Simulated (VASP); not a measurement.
The cell holds one Al (fcc) (110) slab, with vacuum along c, ions free to move until forces fall under 0.03 eV/Å, no reconstruction beyond this cell, dipole correction on.

Data:

```yaml
crystal:
  lattice:
    - [2.85372, 0.00000, 0.00000]
    - [0.00000, 4.03577, 0.00000]
    - [0.00000, 0.00000, 26.36216]
  atoms:
    - { symbol: Al, position: [0.00000, 0.00000, 0.30768] }
    - { symbol: Al, position: [0.50000, 0.50000, 0.35793] }
    - { symbol: Al, position: [0.00000, 0.00000, 0.41560] }
    - { symbol: Al, position: [0.50000, 0.50000, 0.46935] }
    - { symbol: Al, position: [0.00000, 0.00000, 0.53065] }
    - { symbol: Al, position: [0.50000, 0.50000, 0.58440] }
    - { symbol: Al, position: [0.00000, 0.00000, 0.64207] }
    - { symbol: Al, position: [0.50000, 0.50000, 0.69232] }
```

Calculation: PBE GGA, VASP's PBE PAW potentials (set 64) (plane waves; VASP). Numerical set-up: 400 eV cut-off, 10×7×1 Γ-centred mesh, first-order Methfessel-Paxton smearing of 0.10 eV, potentials Al.

Slab and bulk use different k-meshes, so the surface energy is good to a few per cent at best.

Predict its surface energy, work function, band gap (on the k-mesh).

```
Property                                                    Result
------------------------  ----------------------------------------
surface energy                                          0.99 J/m^2
work function                                              4.14 eV
band gap (on the k-mesh)  none (metal, semimetal or under 0.01 eV)
```

Measured: work function 4.23 eV (computed value off by -0.09 eV), as given by Abhirup Patra et al., Proceedings of the National Academy of Sciences (2017), arXiv:1702.08515.

The cell is a thin slab with vacuum, built from Al (fcc): (110) face.
